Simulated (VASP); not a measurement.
Set up this calculation in VASP 6.6.1, as an ASE script.

```yaml
Task: single point
Functional: LDA
Potentials_or_basis: VASP PAW LDA potentials, release 64 (Pd_sv_GW, Al_GW)
Cutoff: 600 eV
k_mesh: 8 × 8 × 8
Occupations: gaussian, width 0.2 eV
Spin: no spin polarisation
Further_INCAR_settings: ALGO = Normal; EDIFF = 1.00e-06
```

The system is Al2Pd.

```
CELL_PARAMETERS angstrom
0.00000 2.94954 2.94954
2.94954 0.00000 2.94954
2.94954 2.94954 0.00000
ATOMIC_POSITIONS crystal
Pd 0.99596 0.00226 0.99878
Al 0.74918 0.74857 0.75218
Al 0.24105 0.25085 0.25602
```

The cell comes from a database or a generator and needn't be the stable form of this composition.

The cell isn't the ideal one: atoms moved at random, drawn with an rms of 0.02 Å.

One way to write it, as run:

run.py

```python
from ase import Atoms
from ase.calculators.vasp import Vasp
from ase.dft.bandgap import bandgap

atoms = Atoms(
    ['Pd', 'Al', 'Al'],
    cell=[[0.0, 2.9495355677, 2.9495355677], [2.9495355677, 0.0, 2.9495355677], [2.9495355677, 2.9495355677, 0.0]],
    scaled_positions=[[-0.004044, 0.002264, -0.001223], [0.749177, 0.748575, 0.752178], [0.241051, 0.250849, 0.256019]],
    pbc=True,
)
calc = Vasp(
    directory='calc',
    xc='lda',
    pp='LDA',
    setups='gw',
    prec='Accurate',
    encut=600,
    ediff=1e-06,
    ismear=0,
    sigma=0.2,
    lreal=False,
    lasph=True,
    nelm=100,
    algo='Normal',
    isif=2,
    lwave=False,
    lcharg=True,
    lelf=True,
    lvhar=True,
    kpts=[8, 8, 8],
    gamma=True,
)
atoms.calc = calc

print('energy (eV):', atoms.get_potential_energy())
print('free energy (eV):', atoms.get_potential_energy(force_consistent=True))
print('forces (eV/A):')
print(atoms.get_forces())
print('stress (eV/A^3, Voigt):', atoms.get_stress())
print('Fermi level (eV):', calc.get_fermi_level())
gap, top, bottom = bandgap(calc)
print('band gap (eV):', gap, 'from (spin, k, band)', top, 'to', bottom)
```

Potentials or basis: VASP PAW LDA potentials, release 64 (Pd_sv_GW, Al_GW).

Command:

```bash
$ python run.py
```

Results of the run:

```json
{
  "Pressure": "-3.8 GPa",
  "Largest force": "0.139 eV/Å",
  "Band gap on the k mesh": "none (metal or under the smearing width)"
}
```

Run time: 2.8 min on 1 thread of Intel(R) Xeon(R) Platinum 8488C (Sapphire Rapids), on a shared host, peak memory 0.48 GiB.
